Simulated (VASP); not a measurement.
# Li (Im-3m) in VASP: further runs, part 2 of 2

VASP 6.6.1.

## 4. Single point, PBE

This run uses another cell than the first one, of 21.61 Å³/atom, 1.079 times its volume.

File INCAR:

```
SYSTEM = Li
PREC = Accurate
ENCUT = 520
EDIFF = 1E-6
ISMEAR = 0
SIGMA = 0.012
LREAL = .FALSE.
LASPH = .TRUE.
NELM = 60
ALGO = Normal
ISIF = 2
LWAVE = .FALSE.
LCHARG = .TRUE.
GGA = PE
LELF = .TRUE.
LVHAR = .TRUE.
NBANDS = 8
```

File KPOINTS:

```
Automatic mesh
0
G
  11 11 11
  0 0 0
```

File POSCAR:

```
Li
1.0
   -1.7546500000      1.7546500000      1.7546500000
    1.7546500000     -1.7546500000      1.7546500000
    1.7546500000      1.7546500000     -1.7546500000
Li
1
Direct
    0.0000000000      0.0000000000      0.0000000000
```

Potentials or basis: VASP PAW PBE potentials, release 64 (Li_sv).

Launch:

```sh
$ cat potpaw_PBE.64/Li_sv/POTCAR > POTCAR
$ mpirun -np 1 vasp_std > vasp.out
```

OUTCAR:

```text
SYSTEM = Li
   PREC = Accurate
   ENCUT = 520
   EDIFF = 1E-6
   ISMEAR = 0
   LREAL = .FALSE.
   LASPH = .TRUE.
   NELM = 60
   ISIF = 2
   GGA = PE

 ion  position               nearest neighbor table
   1  0.000  0.000  0.000-

  LATTYP: Found a body centered cubic cell.
 ALAT       =     3.5093000000

  Lattice vectors:

 A1 = (  -1.7546500000,   1.7546500000,   1.7546500000)
 A2 = (   1.7546500000,  -1.7546500000,   1.7546500000)
 A3 = (   1.7546500000,   1.7546500000,  -1.7546500000)

Analysis of symmetry for initial positions (statically):
=====================================================================
 Subroutine PRICEL returns:
 Original cell was already a primitive cell.

 Routine SETGRP: Setting up the symmetry group for a
 body centered cubic supercell.

 Subroutine GETGRP returns: Found 48 space group operations
 (whereof 48 operations were pure point group operations)
 out of a pool of 48 trial point group operations.

The static configuration has the point symmetry O_h .

Analysis of symmetry for dynamics (positions and initial velocities):
=====================================================================
 Subroutine PRICEL returns:
 Original cell was already a primitive cell.

 Routine SETGRP: Setting up the symmetry group for a
 body centered cubic supercell.

 Subroutine GETGRP returns: Found 48 space group operations
 (whereof 48 operations were pure point group operations)
 out of a pool of 48 trial point group operations.

The dynamic configuration has the point symmetry O_h .

 Subroutine INISYM returns: Found 48 space group operations
 (whereof 48 operations are pure point group operations),
 and found     1 'primitive' translations

----------------------------------------------------------------------------------------

                                     Primitive cell

  volume of cell :      21.6088

  direct lattice vectors                    reciprocal lattice vectors
    -1.754650000  1.754650000  1.754650000     0.000000000  0.284957114  0.284957114
     1.754650000 -1.754650000  1.754650000     0.284957114  0.000000000  0.284957114
     1.754650000  1.754650000 -1.754650000     0.284957114  0.284957114  0.000000000

  length of vectors
     3.039142950  3.039142950  3.039142950     0.402990215  0.402990215  0.402990215

  position of ions in fractional coordinates (direct lattice)
     0.000000000  0.000000000  0.000000000

  ion indices of the primitive-cell ions
   primitive index   ion index
                 1           1

----------------------------------------------------------------------------------------

 KPOINTS: Automatic mesh

Automatic generation of k-mesh.
 Grid dimensions read from file:
 generate k-points for:   11   11   11

 Generating k-lattice:

  Cartesian coordinates                     Fractional coordinates (reciprocal lattice)
     0.000000000  0.025905192  0.025905192     0.090909091  0.000000000  0.000000000
     0.025905192  0.000000000  0.025905192     0.000000000  0.090909091  0.000000000
     0.025905192  0.025905192  0.000000000     0.000000000  0.000000000  0.090909091

  Length of vectors
     0.036635474  0.036635474  0.036635474

  Shift w.r.t. Gamma in fractional coordinates (k-lattice)
     0.000000000  0.000000000  0.000000000

 Subroutine IBZKPT returns following result:
 ===========================================

 Found     56 irreducible k-points:

 Following reciprocal coordinates:
            Coordinates               Weight
  0.000000  0.000000  0.000000      1.000000
  0.090909  0.000000  0.000000     12.000000
  0.181818  0.000000  0.000000     12.000000
  0.272727  0.000000  0.000000     12.000000
  0.363636  0.000000  0.000000     12.000000
  0.454545  0.000000  0.000000     12.000000
[... 16 lines left out ...]
  0.272727  0.181818  0.090909     48.000000
  0.363636  0.181818  0.090909     24.000000
 [... further k-points ...]
   k-points           NKPTS =     56   k-points in BZ     NKDIM =     56   number of bands    NBANDS=      8
   number of dos      NEDOS =    301   number of ions     NIONS =      1
   total plane-waves  NPLWV =  13824
   dimension x,y,z NGX =    24 NGY =   24 NGZ =   24
   dimension x,y,z NGXF=    48 NGYF=   48 NGZF=   48
   ions per type =               1
   NGX,Y,Z   is equivalent  to a cutoff of  13.13, 13.13, 13.13 a.u.
   NGXF,Y,Z  is equivalent  to a cutoff of  26.26, 26.26, 26.26 a.u.
 SYSTEM =  Li
   PREC   = accura    normal or accurate (medium, high low for compatibility)
   ISTART =      0    job   : 0-new  1-cont  2-samecut
   ICHARG =      2    charge: 1-file 2-atom 10-const
   ISPIN  =      1    spin polarized calculation?
   LNONCOLLINEAR =      F non collinear calculations
   LSORBIT =      F    spin-orbit coupling
   LASPH  =      T    aspherical Exc in radial PAW
   ENCUT  =  520.0 eV  38.22 Ry    6.18 a.u.   5.65  5.65  5.65*2*pi/ulx,y,z
   NELM   =     60;   NELMIN=  2; NELMDL= -5     # of ELM steps
   EDIFF  = 0.1E-05   stopping-criterion for ELM
   LREAL  =      F    real-space projection
   EDIFFG = 0.1E-04   stopping-criterion for IOM
   NSW    =      0    number of steps for IOM
   IBRION =     -1    ionic relax: 0-MD 1-quasi-New 2-CG
   NFREE  =      0    steps in history (QN), initial steepest desc. (CG)
   ISIF   =      2    stress and relaxation
   ISYM   =      2    0-nonsym 1-usesym 2-fastsym
   POTIM  = 0.5000    time-step for ionic-motion
   TEBEG  =    0.0;   TEEND  =   0.0 temperature during run
   PSTRESS=    0.0 pullay stress
   NELECT =       3.0000    total number of electrons
   NUPDOWN=      -1.0000    fix difference up-down
   EMIN   =  10.00;   EMAX   =-10.00  energy-range for DOS
   EFERMI =   0.00;   METHOD = LEGACY
   ISMEAR =     0;   SIGMA  =   0.01  broadening in eV -4-tet -1-fermi 0-gaus
   EFERMI_NEDOS =   21; number of points for ismear=-14 and -15
   IALGO  =     38    algorithm
   IMIX   =      4    mixing-type and parameters
     AMIX     =   0.40;   BMIX     =  1.00
     AMIX_MAG =   1.60;   BMIX_MAG =  1.00
  volume/ion in A,a.u.               =      21.61       145.82
  Fermi-wavevector in a.u.,A,eV,Ry     =   0.847692  1.601906  9.776898  0.718582
  Thomas-Fermi vector in A             =   1.963238
   LORBIT       =      0    0 simple, 1 ext, 2 COOP (PROOUT), +10 PAW based schemes
   GGA     = PE    functional components
   LHFCALC =     F    Hartree Fock is set to
   AEXX    =    0.0000 exact exchange contribution
   IVDW    =     0    specifies the selected vdW correction
   LEPSILON=     F    determine dielectric tensor
   LRPA    =     F    only Hartree local field effects (RPA)
 non-spin polarized calculation
 Gauss-broadening in eV      SIGMA  =   0.01
  energy-cutoff  :      520.00
  volume of cell :       21.61
 maximum number of plane-waves:       603
   NGX = 11   NGY = 11   NGZ = 11

 number of electron       2.9999991 magnetization

 Free energy of the ion-electron system (eV)
  ---------------------------------------------------
  ext. energy  EPLUGINS =         0.00000000
  ---------------------------------------------------
  free energy    TOTEN  =        -1.90396539 eV

  energy without entropy =       -1.90379511  energy(sigma->0) =       -1.90388025

 E-fermi :   0.4366     XC(G=0):  -6.8904

 val. band max:        0.4293839095   @ k =  -0.3636   0.4545   0.0909
 cond. band min:       0.4717314621   @ k =   0.4545   0.0000   0.0000
 fundamental gap:      0.0423475526
 Fermi energy:         0.4365885133

 k-point     1 :       0.0000    0.0000    0.0000
  band No.  band energies     occupation
      1     -46.1862      2.00000
      2      -3.0245      2.00000
      3      14.4012      0.00000
      4      14.4012      0.00000
      5      14.4012      0.00000
      6      19.0435      0.00000
      7      19.0436      0.00000
      8      19.0436      0.00000

 k-point     2 :       0.0909    0.0000    0.0000
  band No.  band energies     occupation
      1     -46.1849      2.00000
      2      -2.8715      2.00000
      3      13.3886      0.00000
      4      13.7222      0.00000
      5      14.1478      0.00000
      6      17.3848      0.00000
      7      17.5711      0.00000
      8      19.0569      0.00000
[... 221 lines left out ...]
 k-point    23 :       0.2727    0.1818    0.0909
  band No.  band energies     occupation
      1     -46.1712      2.00000
      2       0.7456      0.00000
      3       4.8052      0.00000
      4       7.1331      0.00000
      5       9.4159      0.00000
      6      19.0534      0.00000
      7      19.6151      0.00000
      8      22.5812      0.00000

 k-point    24 :       0.3636    0.1818    0.0909
  band No.  band energies     occupation
      1     -46.1703      2.00000
      2       1.6553      0.00000
      3       3.5771      0.00000
      4       6.9156      0.00000
      5       9.2888      0.00000
      6      19.1041      0.00000
      7      20.0110      0.00000
      8      23.2689      0.00000

 [... further k-points ...]
[... 5 lines left out ...]
  --------------------------------------------------------------------------------------
  -------------------------------------------------------------------------------------
  Total       -0.1158290     -0.1158290     -0.1158290     -0.0000000     -0.0000000      0.0000000
  in kB       -8.5880891     -8.5880891     -8.5880891     -0.0000000     -0.0000000      0.0000000
  external PRESSURE =      -8.5880891 kB  Pullay stress =       0.0000000 kB

 VOLUME and BASIS-vectors are now :
 -----------------------------------------------------------------------------
  energy-cutoff  :      520.00
  volume of cell :       21.61
      direct lattice vectors                 reciprocal lattice vectors
    -1.754650000  1.754650000  1.754650000     0.000000000  0.284957114  0.284957114
     1.754650000 -1.754650000  1.754650000     0.284957114  0.000000000  0.284957114
     1.754650000  1.754650000 -1.754650000     0.284957114  0.284957114  0.000000000

 POSITION                                       TOTAL-FORCE (eV/Angst)
 -----------------------------------------------------------------------------------
      0.00000      0.00000      0.00000        -0.000000      0.000000      0.000000
 -----------------------------------------------------------------------------------
    total drift:                               -0.000000     -0.000000      0.000000

  FREE ENERGIE OF THE ION-ELECTRON SYSTEM (eV)
  ---------------------------------------------------
  free  energy   TOTEN  =        -1.9039653852 eV

  energy  without entropy=       -1.9037951094  energy(sigma->0) =       -1.90388025
```

Wall time 14 s (1 thread of AMD EPYC 7R13, shared host); peak memory 0.1 GiB.

Results:

```yaml
Free_energy: -1.9040 eV
Band_gap_on_the_k_mesh: none (metal or under the smearing width)
```

Caveat: the cutoff is under 1.25 times the usual one of these potentials, so pressure, stress and relaxed cells hold a basis-set (Pulay) error.

## 5. Overview

| level | cell | smearing | gap on the mesh (eV) |
| --- | --- | --- | --- |
| PBE+D4 | Im-3m, 20.02 Å³/atom | fermi-dirac 0.05 eV | none |
| PBE | Im-3m, 21.61 Å³/atom | gaussian 0.011 eV | none |
| PBE | Im-3m, 21.61 Å³/atom | gaussian 0.012 eV | none |

Alike in all rows: task single point; potentials or basis VASP PAW PBE potentials, release 64 (Li_sv); no spin polarisation; k mesh 11 × 11 × 11; cutoff (eV) 520.

Every run on the cell as given and a fine mesh finds a metal.

Caveats: the cutoff is under 1.25 times the usual one of these potentials, so pressure, stress and relaxed cells hold a basis-set (Pulay) error; pairwise dispersion overbinds metals, which lowers pressure and volume (some runs).

Total energies depend on the potentials used, so only differences within one code and one set of settings carry meaning.
